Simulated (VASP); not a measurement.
# Ti2CS (P6_3/mmc) in VASP: single point with r2SCAN

Aim: the single point of Ti2CS with r2SCAN.

Everything below comes from runs of VASP 6.6.1. Logs are shortened: lines on timing, memory, paths and dates and some standing lists are left out, and cuts for length are marked.

## 1. The cell of the first run

It takes space group P6_3/mmc (No. 194, hexagonal). The conventional cell has a = 3.267 Å, b = 3.267 Å, c = 11.430 Å, α = 90.00°, β = 90.00°, γ = 120.00°. Ti (site symmetry 3m) has 3 C at 2.19 Å and 3 S at 2.57 Å and 3 Ti at 2.92 Å within 3.0 Å. Within 2.9 Å of C (site symmetry -3m) lie 6 Ti at 2.19 Å. S (site symmetry -6m2) has 6 Ti at 2.57 Å and 6 S at 3.27 Å and 6 C at 3.42 Å within 3.5 Å.

## 2. Single point, r2SCAN (13.21 Å³/atom)

POSCAR reads:

```
Ti2CS
1.0
    3.2673309929      0.0000000000      0.0000000000
   -1.6336654965      2.8295916424      0.0000000000
    0.0000000000      0.0000000000     11.4298155829
Ti C S
4 2 2
Direct
    0.3333333333      0.6666666667      0.0977487886
    0.6666666667      0.3333333333      0.5977487886
    0.3333333333      0.6666666667      0.4022512114
    0.6666666667      0.3333333333      0.9022512114
    0.0000000000      0.0000000000      0.0000000000
    0.0000000000      0.0000000000      0.5000000000
    0.6666666667      0.3333333333      0.2500000000
    0.3333333333      0.6666666667      0.7500000000
```

INCAR.step1 reads:

```
ALGO     = Normal         # electronic algorithm
EDIFF    = 1E-4           # SCF threshold, eV
ENCUT    = 520            # plane-wave cutoff, eV
GGA      = PE             # functional
ISMEAR   = 0              # smearing method
LASPH    = T              # aspherical terms in the spheres
LCHARG   = F              # write CHGCAR
LREAL    = F              # projectors in reciprocal space
LWAVE    = T              # write WAVECAR
NBANDS   = 44             # bands
NELM     = 60             # most SCF steps
PREC     = Accurate       # precision mode
SIGMA    = 0.1            # smearing width, eV
```

INCAR.step2 reads:

```
ALGO     = Normal         # electronic algorithm
EDIFF    = 1E-7           # SCF threshold, eV
ENCUT    = 520            # plane-wave cutoff, eV
ISIF     = 2              # what is computed and relaxed
ISMEAR   = 0              # smearing method
ISTART   = 1            
LASPH    = T              # aspherical terms in the spheres
LCHARG   = F              # write CHGCAR
LMIXTAU  = T            
LREAL    = F              # projectors in reciprocal space
LWAVE    = F              # write WAVECAR
METAGGA  = R2SCAN         # meta-GGA
NBANDS   = 44             # bands
NELM     = 60             # most SCF steps
PREC     = Accurate       # precision mode
SIGMA    = 0.1            # smearing width, eV
```

KPOINTS reads:

```
k-points
0
Gamma
  12 12 4
```

Potentials or basis: VASP PAW PBE potentials, release 64 (Ti_sv, C, S).

Started as:

```bash
$ cat potpaw_PBE.64/Ti_sv/POTCAR potpaw_PBE.64/C/POTCAR potpaw_PBE.64/S/POTCAR > POTCAR
$ cp INCAR.step1 INCAR
$ mpirun -np 1 vasp_std > vasp.out
$ cp INCAR.step2 INCAR
$ mpirun -np 1 vasp_std > vasp.out
```

OUTCAR:

```text
EDIFF = 1E-7
   ENCUT = 520
   ISIF = 2
   ISMEAR = 0
   ISTART = 1
   LASPH = T
   LREAL = F
   METAGGA = R2SCAN
   NELM = 60
   PREC = Accurate

 ion  position               nearest neighbor table
   1  0.333  0.667  0.098-   5 2.19   5 2.19   5 2.19   7 2.57   7 2.57   7 2.57
   2  0.667  0.333  0.598-   6 2.19   6 2.19   6 2.19   8 2.57   8 2.57   8 2.57
   3  0.333  0.667  0.402-   6 2.19   6 2.19   6 2.19   7 2.57   7 2.57   7 2.57
   4  0.667  0.333  0.902-   5 2.19   5 2.19   5 2.19   8 2.57   8 2.57   8 2.57
   5  0.000  0.000  0.000-   1 2.19   4 2.19   4 2.19   1 2.19   4 2.19   1 2.19
   6  0.000  0.000  0.500-   2 2.19   3 2.19   2 2.19   3 2.19   2 2.19   3 2.19
   7  0.667  0.333  0.250-   1 2.57   3 2.57   1 2.57   3 2.57   1 2.57   3 2.57
   8  0.333  0.667  0.750-   2 2.57   4 2.57   2 2.57   4 2.57   2 2.57   4 2.57

  LATTYP: Found a hexagonal cell.
 ALAT       =     3.2673309929
 C/A-ratio  =     3.4982117232

  Lattice vectors:

 A1 = (   3.2673309929,   0.0000000000,   0.0000000000)
 A2 = (  -1.6336654965,   2.8295916424,   0.0000000000)
 A3 = (   0.0000000000,   0.0000000000,  11.4298155829)

Analysis of symmetry for initial positions (statically):
=====================================================================
 Subroutine PRICEL returns:
 Original cell was already a primitive cell.

 Routine SETGRP: Setting up the symmetry group for a
 hexagonal supercell.

 Subroutine GETGRP returns: Found 24 space group operations
 (whereof 12 operations were pure point group operations)
 out of a pool of 24 trial point group operations.

The static configuration has the point symmetry D_3d.
 The point group associated with its full space group is D_6h.

Analysis of symmetry for dynamics (positions and initial velocities):
=====================================================================
 Subroutine PRICEL returns:
 Original cell was already a primitive cell.

 Routine SETGRP: Setting up the symmetry group for a
 hexagonal supercell.

 Subroutine GETGRP returns: Found 24 space group operations
 (whereof 12 operations were pure point group operations)
 out of a pool of 24 trial point group operations.

The dynamic configuration has the point symmetry D_3d.
 The point group associated with its full space group is D_6h.

 Subroutine INISYM returns: Found 24 space group operations
 (whereof 12 operations are pure point group operations),
[... 111 lines left out ...]
   NSW    =      0    number of steps for IOM
   IBRION =     -1    ionic relax: 0-MD 1-quasi-New 2-CG
   NFREE  =      0    steps in history (QN), initial steepest desc. (CG)
   ISIF   =      2    stress and relaxation
   ISYM   =      2    0-nonsym 1-usesym 2-fastsym
   POTIM  = 0.5000    time-step for ionic-motion
   TEBEG  =    0.0;   TEEND  =   0.0 temperature during run
   PSTRESS=    0.0 pullay stress
   NELECT =      68.0000    total number of electrons
   NUPDOWN=      -1.0000    fix difference up-down
   EMIN   =  10.00;   EMAX   =-10.00  energy-range for DOS
   EFERMI =   0.00;   METHOD = LEGACY
   ISMEAR =     0;   SIGMA  =   0.10  broadening in eV -4-tet -1-fermi 0-gaus
   EFERMI_NEDOS =   21; number of points for ismear=-14 and -15
   IALGO  =     38    algorithm
   IMIX   =      4    mixing-type and parameters
     AMIX     =   0.40;   BMIX     =  1.00
     AMIX_MAG =   1.60;   BMIX_MAG =  1.00
  volume/ion in A,a.u.               =      13.21        89.14
  Fermi-wavevector in a.u.,A,eV,Ry     =   1.413381  2.670902 27.179603  1.997644
  Thomas-Fermi vector in A             =   2.535032
   LORBIT       =      0    0 simple, 1 ext, 2 COOP (PROOUT), +10 PAW based schemes
   METAGGA = R2SCAN    functional components
   LHFCALC =     F    Hartree Fock is set to
   AEXX    =    0.0000 exact exchange contribution
   IVDW    =     0    specifies the selected vdW correction
   LEPSILON=     F    determine dielectric tensor
   LRPA    =     F    only Hartree local field effects (RPA)
 non-spin polarized calculation
 Gauss-broadening in eV      SIGMA  =   0.10
  energy-cutoff  :      520.00
  volume of cell :      105.67
 maximum number of plane-waves:      2886
   NGX = 13   NGY = 13   NGZ = 43

 number of electron      67.9999974 magnetization

 Free energy of the ion-electron system (eV)
  ---------------------------------------------------
  ext. energy  EPLUGINS =         0.00000000
  ---------------------------------------------------
  free energy    TOTEN  =       -98.96361852 eV

  energy without entropy =      -98.95122035  energy(sigma->0) =      -98.95741943

 E-fermi :   9.3767     XC(G=0): -12.5863

 val. band max:        9.3680888617   @ k =   0.0000   0.0000   0.0000
 cond. band min:       9.3819601059   @ k =   0.0833   0.0833   0.2500
 fundamental gap:      0.0138712441
 Fermi energy:         9.3767321388

 k-point     1 :       0.0000    0.0000    0.0000
  band No.  band energies     occupation
      1     -50.4351      2.00000
      2     -50.4325      2.00000
      3     -50.3735      2.00000
      4     -50.3709      2.00000
      5     -25.8645      2.00000
      6     -25.8208      2.00000
[... 1117 lines left out ...]
     43      11.4889      0.00000
     44      11.8529      0.00000

 [... further k-points ...]

------------------------ aborting loop because EDIFF is reached ----------------------------------------

  FORCE on cell =-STRESS in cart. coord.  units (eV):
  Direction    XX          YY          ZZ          XY          YZ          ZX
  --------------------------------------------------------------------------------------
  -------------------------------------------------------------------------------------
  Total       -6.0614867     -6.0614867     -6.0222320      0.0000000     -0.0000000      0.0000000
  in kB      -91.9038321    -91.9038321    -91.3086548      0.0000000     -0.0000000      0.0000000
  external PRESSURE =     -91.7054396 kB  Pullay stress =       0.0000000 kB

 VOLUME and BASIS-vectors are now :
 -----------------------------------------------------------------------------
  energy-cutoff  :      520.00
  volume of cell :      105.67
      direct lattice vectors                 reciprocal lattice vectors
     3.267330993  0.000000000  0.000000000     0.306060207  0.176703943  0.000000000
    -1.633665496  2.829591642  0.000000000     0.000000000  0.353407886  0.000000000
     0.000000000  0.000000000 11.429815583     0.000000000  0.000000000  0.087490475

 POSITION                                       TOTAL-FORCE (eV/Angst)
 -----------------------------------------------------------------------------------
     -0.00000      1.88639      1.11725        -0.000000      0.000000      0.041605
      1.63367      0.94320      6.83216         0.000000     -0.000000      0.041605
     -0.00000      1.88639      4.59766        -0.000000      0.000000     -0.041605
      1.63367      0.94320     10.31256         0.000000     -0.000000     -0.041605
      0.00000      0.00000      0.00000         0.000000      0.000000     -0.000000
      0.00000      0.00000      5.71491         0.000000      0.000000     -0.000000
      1.63367      0.94320      2.85745         0.000000     -0.000000     -0.000000
     -0.00000      1.88639      8.57236        -0.000000      0.000000     -0.000000
 -----------------------------------------------------------------------------------
    total drift:                               -0.000000     -0.000000      0.000000

  FREE ENERGIE OF THE ION-ELECTRON SYSTEM (eV)
  ---------------------------------------------------
  free  energy   TOTEN  =       -98.9636185189 eV

  energy  without entropy=      -98.9512203451  energy(sigma->0) =      -98.95741943
```

OUTCAR.step1:

```text
EDIFF = 1E-4
   ENCUT = 520
   GGA = PE
   ISMEAR = 0
[... 1375 lines left out ...]
      0.00000      0.00000      0.00000        -0.000000      0.000000     -0.000000
      0.00000      0.00000      5.71491        -0.000000      0.000000     -0.000000
      1.63367      0.94320      2.85745        -0.000000     -0.000000     -0.000000
     -0.00000      1.88639      8.57236         0.000000      0.000000     -0.000000
 -----------------------------------------------------------------------------------
    total drift:                               -0.000000     -0.000000      0.000000

  FREE ENERGIE OF THE ION-ELECTRON SYSTEM (eV)
  ---------------------------------------------------
  free  energy   TOTEN  =       -68.0012076045 eV

  energy  without entropy=      -67.9887038465  energy(sigma->0) =      -67.99495573
```

OSZICAR.step1:

```text
N       E                     dE             d eps       ncg     rms          rms(c)
DAV:   1     0.905690404671E+03    0.90569E+03   -0.33129E+04  5016   0.182E+03
DAV:   2     0.630955304988E+02   -0.84259E+03   -0.81803E+03  5028   0.559E+02
DAV:   3    -0.716638477369E+02   -0.13476E+03   -0.13113E+03  7808   0.187E+02
DAV:   4    -0.841353918636E+02   -0.12472E+02   -0.12390E+02  7352   0.556E+01
DAV:   5    -0.848640932105E+02   -0.72870E+00   -0.72798E+00  7952   0.121E+01    0.299E+01
DAV:   6    -0.685053671242E+02    0.16359E+02   -0.13428E+02  7072   0.641E+01    0.113E+01
DAV:   7    -0.680432086059E+02    0.46216E+00   -0.15050E+01  7056   0.209E+01    0.609E+00
DAV:   8    -0.680102990165E+02    0.32910E-01   -0.13235E+00  7464   0.569E+00    0.207E+00
DAV:   9    -0.679976753422E+02    0.12624E-01   -0.23933E-01  7444   0.234E+00    0.874E-01
DAV:  10    -0.680009352582E+02   -0.32599E-02   -0.63821E-02  7392   0.130E+00    0.353E-01
DAV:  11    -0.680010710738E+02   -0.13582E-03   -0.52802E-03  7300   0.437E-01    0.111E-01
DAV:  12    -0.680012019576E+02   -0.13088E-03   -0.15704E-03  6296   0.184E-01    0.360E-02
DAV:  13    -0.680012076045E+02   -0.56469E-05   -0.34097E-04  4792   0.126E-01
   1 F= -.68001208E+02 E0= -.67994956E+02  d E =-.125038E-01
```

Wall time 15 min (1 thread of Intel Xeon Platinum 8488C (Sapphire Rapids), shared host); peak memory 0.36 GiB.

Results:

| Item | Value |
| --- | --- |
| Free energy | -98.9636 eV |
| Pressure | -9.2 GPa |
| Largest force | 0.042 eV/Å |
| Band gap on the k mesh | zero (bands 34 and 35 overlap by 0.72 eV) |

Forces in eV/Å, atoms in the order of the input:
```
Ti   0.000  0.000  0.042
Ti   0.000  0.000  0.042
Ti   0.000  0.000 -0.042
Ti   0.000  0.000 -0.042
C    0.000  0.000  0.000
C    0.000  0.000  0.000
S    0.000  0.000  0.000
S    0.000  0.000  0.000
```

Levels at points of the mesh, in eV from the Fermi level:
| k point | band 30 | band 31 | band 32 | band 33 | band 34 | band 35 | band 36 | band 37 | band 38 | band 39 |
| --- | --- | --- | --- | --- | --- | --- | --- | --- | --- | --- |
| (0.00, 0.00, 0.00) | -2.03 | -0.89 | -0.89 | -0.10 | -0.10 | -0.01 | 0.09 | 0.09 | 0.84 | 0.84 |
| (0.50, 0.00, 0.00) | -3.08 | -3.04 | -2.23 | -1.92 | -1.35 | 1.38 | 1.49 | 1.76 | 1.80 | 1.92 |
| (0.00, 0.00, 0.50) | -1.70 | -1.70 | -1.70 | 0.01 | 0.01 | 0.01 | 0.01 | 0.56 | 0.56 | 1.72 |
| (0.50, 0.00, 0.50) | -3.12 | -2.58 | -2.58 | -1.65 | -1.65 | 1.69 | 1.69 | 1.82 | 1.82 | 2.00 |

Caveat: the cell stands under tension; the PAW data sets were made with another functional, which shifts forces and pressure a little.
